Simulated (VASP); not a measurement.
# LaPd2 (I4/mmm) in VASP: reference runs, part 2 of 2

VASP 6.6.1. The steps go on from the part before.

## 3. Single point, PBE (atoms moved at random, drawn with an rms of 0.05 Å)

Contents of INCAR:

```
  PREC = Accurate
  ENCUT = 520
  EDIFF = 1E-7
  ISMEAR = -1
  SIGMA = 0.05
  LREAL = F
  LASPH = T
  NELM = 100
  ALGO = Normal
  ISIF = 2
  LWAVE = F
  LCHARG = T
  GGA = PE
  LELF = T
  LVHAR = T
  NBANDS = 22
```

Contents of KPOINTS:

```
regular mesh
0
Gamma
  9 9 9
```

Contents of POSCAR:

```
LaPd2
1.0
   -2.0038740000      2.0038740000      4.4717310000
    2.0038740000     -2.0038740000      4.4717310000
    2.0038740000      2.0038740000     -4.4717310000
La Pd
1 2
Direct
   -0.0003410000     -0.0037040000     -0.0126550000
    0.2460660000      0.7417620000      0.4973310000
    0.7563820000      0.2533290000      0.5079630000
```

Potentials or basis: VASP PAW PBE potentials, release 64 (La, Pd).

Launch:

```console
cat potpaw_PBE.64/La/POTCAR potpaw_PBE.64/Pd/POTCAR > POTCAR
mpirun -np 1 vasp_std > vasp.out
```

OUTCAR:

```text
PREC = Accurate
   ENCUT = 520
   EDIFF = 1E-7
   ISMEAR = -1
   LREAL = F
   LASPH = T
   NELM = 100
   ISIF = 2
   GGA = PE

 ion  position               nearest neighbor table
   1  1.000  0.996  0.987-   2 2.93   3 2.95   2 2.96   3 3.00   3 3.01   2 3.05   3 3.05   2 3.08

   2  0.246  0.742  0.497-   3 2.80   3 2.83   3 2.84   3 2.86   1 2.93   1 2.96   1 3.05   1 3.08

   3  0.756  0.253  0.508-   2 2.80   2 2.83   2 2.84   2 2.86   1 2.95   1 3.00   1 3.01   1 3.05

  LATTYP: Found a body centered tetragonal cell.
 ALAT       =     4.0077480000
 C/A-ratio  =     2.2315430012

  Lattice vectors:

 A1 = (  -2.0038740000,   2.0038740000,   4.4717310000)
 A2 = (   2.0038740000,  -2.0038740000,   4.4717310000)
 A3 = (   2.0038740000,   2.0038740000,  -4.4717310000)

Analysis of symmetry for initial positions (statically):
=====================================================================
 Subroutine PRICEL returns:
 Original cell was already a primitive cell.

 Routine SETGRP: Setting up the symmetry group for a
 body centered tetragonal supercell.

 Subroutine GETGRP returns: Found  1 space group operations
 (whereof  1 operations were pure point group operations)
 out of a pool of 16 trial point group operations.

The static configuration has the point symmetry C_1 .

Analysis of symmetry for dynamics (positions and initial velocities):
=====================================================================
 Subroutine PRICEL returns:
 Original cell was already a primitive cell.

 Routine SETGRP: Setting up the symmetry group for a
 body centered tetragonal supercell.

 Subroutine GETGRP returns: Found  1 space group operations
 (whereof  1 operations were pure point group operations)
 out of a pool of 16 trial point group operations.

The dynamic configuration has the point symmetry C_1 .

 Subroutine INISYM returns: Found  1 space group operations
 (whereof  1 operations are pure point group operations),
 and found     1 'primitive' translations

----------------------------------------------------------------------------------------

                                     Primitive cell

  volume of cell :      71.8251

  direct lattice vectors                    reciprocal lattice vectors
    -2.003874000  2.003874000  4.471731000     0.000000000  0.249516686  0.111813524
     2.003874000 -2.003874000  4.471731000     0.249516686  0.000000000  0.111813524
     2.003874000  2.003874000 -4.471731000     0.249516686  0.249516686  0.000000000

  length of vectors
     5.294091060  5.294091060  5.294091060     0.273424287  0.273424287  0.352869882

  position of ions in fractional coordinates (direct lattice)
     0.999659000  0.996296000  0.987345000
     0.246066000  0.741762000  0.497331000
     0.756382000  0.253329000  0.507963000

  ion indices of the primitive-cell ions
   primitive index   ion index
                 1           1
                 2           2
                 3           3

----------------------------------------------------------------------------------------

 KPOINTS: regular mesh

Automatic generation of k-mesh.
 Grid dimensions read from file:
 generate k-points for:    9    9    9

 Generating k-lattice:

  Cartesian coordinates                     Fractional coordinates (reciprocal lattice)
     0.000000000  0.027724076  0.012423725     0.111111111  0.000000000  0.000000000
     0.027724076  0.000000000  0.012423725     0.000000000  0.111111111  0.000000000
     0.027724076  0.027724076  0.000000000     0.000000000  0.000000000  0.111111111

  Length of vectors
     0.030380476  0.030380476  0.039207765

  Shift w.r.t. Gamma in fractional coordinates (k-lattice)
     0.000000000  0.000000000  0.000000000

 Subroutine IBZKPT returns following result:
 ===========================================

 Found    365 irreducible k-points:

 Following reciprocal coordinates:
            Coordinates               Weight
  0.000000  0.000000  0.000000      1.000000
  0.111111 -0.000000  0.000000      2.000000
 -0.000000  0.111111  0.000000      2.000000
 -0.000000  0.111111 -0.111111      2.000000
  0.111111 -0.000000 -0.111111      2.000000
  0.222222  0.000000  0.000000      2.000000
[... 16 lines left out ...]
 -0.000000  0.333333 -0.111111      2.000000
  0.111111  0.222222 -0.333333      2.000000
 [... further k-points ...]
   k-points           NKPTS =    365   k-points in BZ     NKDIM =    365   number of bands    NBANDS=     22
   number of dos      NEDOS =    301   number of ions     NIONS =      3
   total plane-waves  NPLWV =  64000
   dimension x,y,z NGX =    40 NGY =   40 NGZ =   40
   dimension x,y,z NGXF=    80 NGYF=   80 NGZF=   80
   ions per type =               1   2
   NGX,Y,Z   is equivalent  to a cutoff of  12.56, 12.56, 12.56 a.u.
   NGXF,Y,Z  is equivalent  to a cutoff of  25.12, 25.12, 25.12 a.u.
 SYSTEM =  unknown system
   PREC   = accura    normal or accurate (medium, high low for compatibility)
   ISTART =      0    job   : 0-new  1-cont  2-samecut
   ICHARG =      2    charge: 1-file 2-atom 10-const
   ISPIN  =      1    spin polarized calculation?
   LNONCOLLINEAR =      F non collinear calculations
   LSORBIT =      F    spin-orbit coupling
   LASPH  =      T    aspherical Exc in radial PAW
   ENCUT  =  520.0 eV  38.22 Ry    6.18 a.u.   9.84  9.84  9.84*2*pi/ulx,y,z
   NELM   =    100;   NELMIN=  2; NELMDL= -5     # of ELM steps
   EDIFF  = 0.1E-06   stopping-criterion for ELM
   LREAL  =      F    real-space projection
   EDIFFG = 0.1E-05   stopping-criterion for IOM
   NSW    =      0    number of steps for IOM
   IBRION =     -1    ionic relax: 0-MD 1-quasi-New 2-CG
   NFREE  =      0    steps in history (QN), initial steepest desc. (CG)
   ISIF   =      2    stress and relaxation
   ISYM   =      2    0-nonsym 1-usesym 2-fastsym
   POTIM  = 0.5000    time-step for ionic-motion
   TEBEG  =    0.0;   TEEND  =   0.0 temperature during run
   PSTRESS=    0.0 pullay stress
   NELECT =      31.0000    total number of electrons
   NUPDOWN=      -1.0000    fix difference up-down
   EMIN   =  10.00;   EMAX   =-10.00  energy-range for DOS
   EFERMI =   0.00;   METHOD = LEGACY
   ISMEAR =    -1;   SIGMA  =   0.05  broadening in eV -4-tet -1-fermi 0-gaus
   EFERMI_NEDOS =   21; number of points for ismear=-14 and -15
   IALGO  =     38    algorithm
   IMIX   =      4    mixing-type and parameters
     AMIX     =   0.40;   BMIX     =  1.00
     AMIX_MAG =   1.60;   BMIX_MAG =  1.00
  volume/ion in A,a.u.               =      23.94       161.57
  Fermi-wavevector in a.u.,A,eV,Ry     =   1.237190  2.337951 20.825625  1.530640
  Thomas-Fermi vector in A             =   2.371768
   LORBIT       =      0    0 simple, 1 ext, 2 COOP (PROOUT), +10 PAW based schemes
   GGA     = PE    functional components
   LHFCALC =     F    Hartree Fock is set to
   AEXX    =    0.0000 exact exchange contribution
   IVDW    =     0    specifies the selected vdW correction
   LEPSILON=     F    determine dielectric tensor
   LRPA    =     F    only Hartree local field effects (RPA)
 non-spin polarized calculation
  energy-cutoff  :      520.00
  volume of cell :       71.83
 maximum number of plane-waves:      1977
   NGX = 19   NGY = 19   NGZ = 19

 number of electron      31.0000000 magnetization

 Free energy of the ion-electron system (eV)
  ---------------------------------------------------
  ext. energy  EPLUGINS =         0.00000000
  ---------------------------------------------------
  free energy    TOTEN  =       -17.06719136 eV

  energy without entropy =      -17.05274087  energy(sigma->0) =      -17.05996611

 E-fermi :   7.8655     XC(G=0): -10.6517

 val. band max:        7.8572689447   @ k =  -0.3333  -0.3333   0.2222
 cond. band min:       7.8677132199   @ k =   0.0000   0.0000  -0.1111
 fundamental gap:      0.0104442752
 Fermi energy:         7.8655083212

 k-point     1 :       0.0000    0.0000    0.0000
  band No.  band energies     occupation
      1     -24.7613      2.00000
      2      -8.5504      2.00000
      3      -8.4571      2.00000
      4      -8.4490      2.00000
      5       2.7215      2.00000
      6       3.7884      2.00000
[... 574 lines left out ...]
      6       4.1509      2.00000
[... 14 lines left out ...]
     21      10.0968      0.00000
     22      10.1698      0.00000

 [... further k-points ...]

------------------------ aborting loop because EDIFF is reached ----------------------------------------

  FORCE on cell =-STRESS in cart. coord.  units (eV):
  Direction    XX          YY          ZZ          XY          YZ          ZX
  --------------------------------------------------------------------------------------
  -------------------------------------------------------------------------------------
  Total       -0.1905034     -0.2468227     -0.1291508      0.0068803     -0.0727330      0.0678864
  in kB       -4.2494912     -5.5057846     -2.8809192      0.1534774     -1.6224289      1.5143181
  external PRESSURE =      -4.2120650 kB  Pullay stress =       0.0000000 kB

 VOLUME and BASIS-vectors are now :
 -----------------------------------------------------------------------------
  energy-cutoff  :      520.00
  volume of cell :       71.83
      direct lattice vectors                 reciprocal lattice vectors
    -2.003874000  2.003874000  4.471731000     0.000000000  0.249516686  0.111813524
     2.003874000 -2.003874000  4.471731000     0.249516686  0.000000000  0.111813524
     2.003874000  2.003874000 -4.471731000     0.249516686  0.249516686  0.000000000

 POSITION                                       TOTAL-FORCE (eV/Angst)
 -----------------------------------------------------------------------------------
      1.97178      1.98525      4.51023         0.049486      0.053440     -0.194718
      1.98990      0.00328      2.19337         0.073117      0.060339      0.159023
      0.00984      2.02595      2.24368        -0.122603     -0.113778      0.035695
 -----------------------------------------------------------------------------------
    total drift:                               -0.000043      0.000065     -0.000145

  FREE ENERGIE OF THE ION-ELECTRON SYSTEM (eV)
  ---------------------------------------------------
  free  energy   TOTEN  =       -17.0671913551 eV

  energy  without entropy=      -17.0527408672  energy(sigma->0) =      -17.05996611
```

It took 9.5 min on 1 thread of Intel Xeon 6975P-C (Granite Rapids), shared host; peak memory 0.76 GiB.

What came out:

```yaml
Free_energy: -17.0672 eV
Pressure: -0.4 GPa
Largest_force: 0.208 eV/Å
Band_gap_on_the_k_mesh: none (metal or under the smearing width)
```

Forces on the atoms (eV/Å):
```
La   0.049  0.053 -0.195
Pd   0.073  0.060  0.159
Pd  -0.123 -0.114  0.036
```

Stress tensor (GPa, compression positive):
```
-0.42  0.02  0.15
 0.02 -0.55 -0.16
 0.15 -0.16 -0.29
```
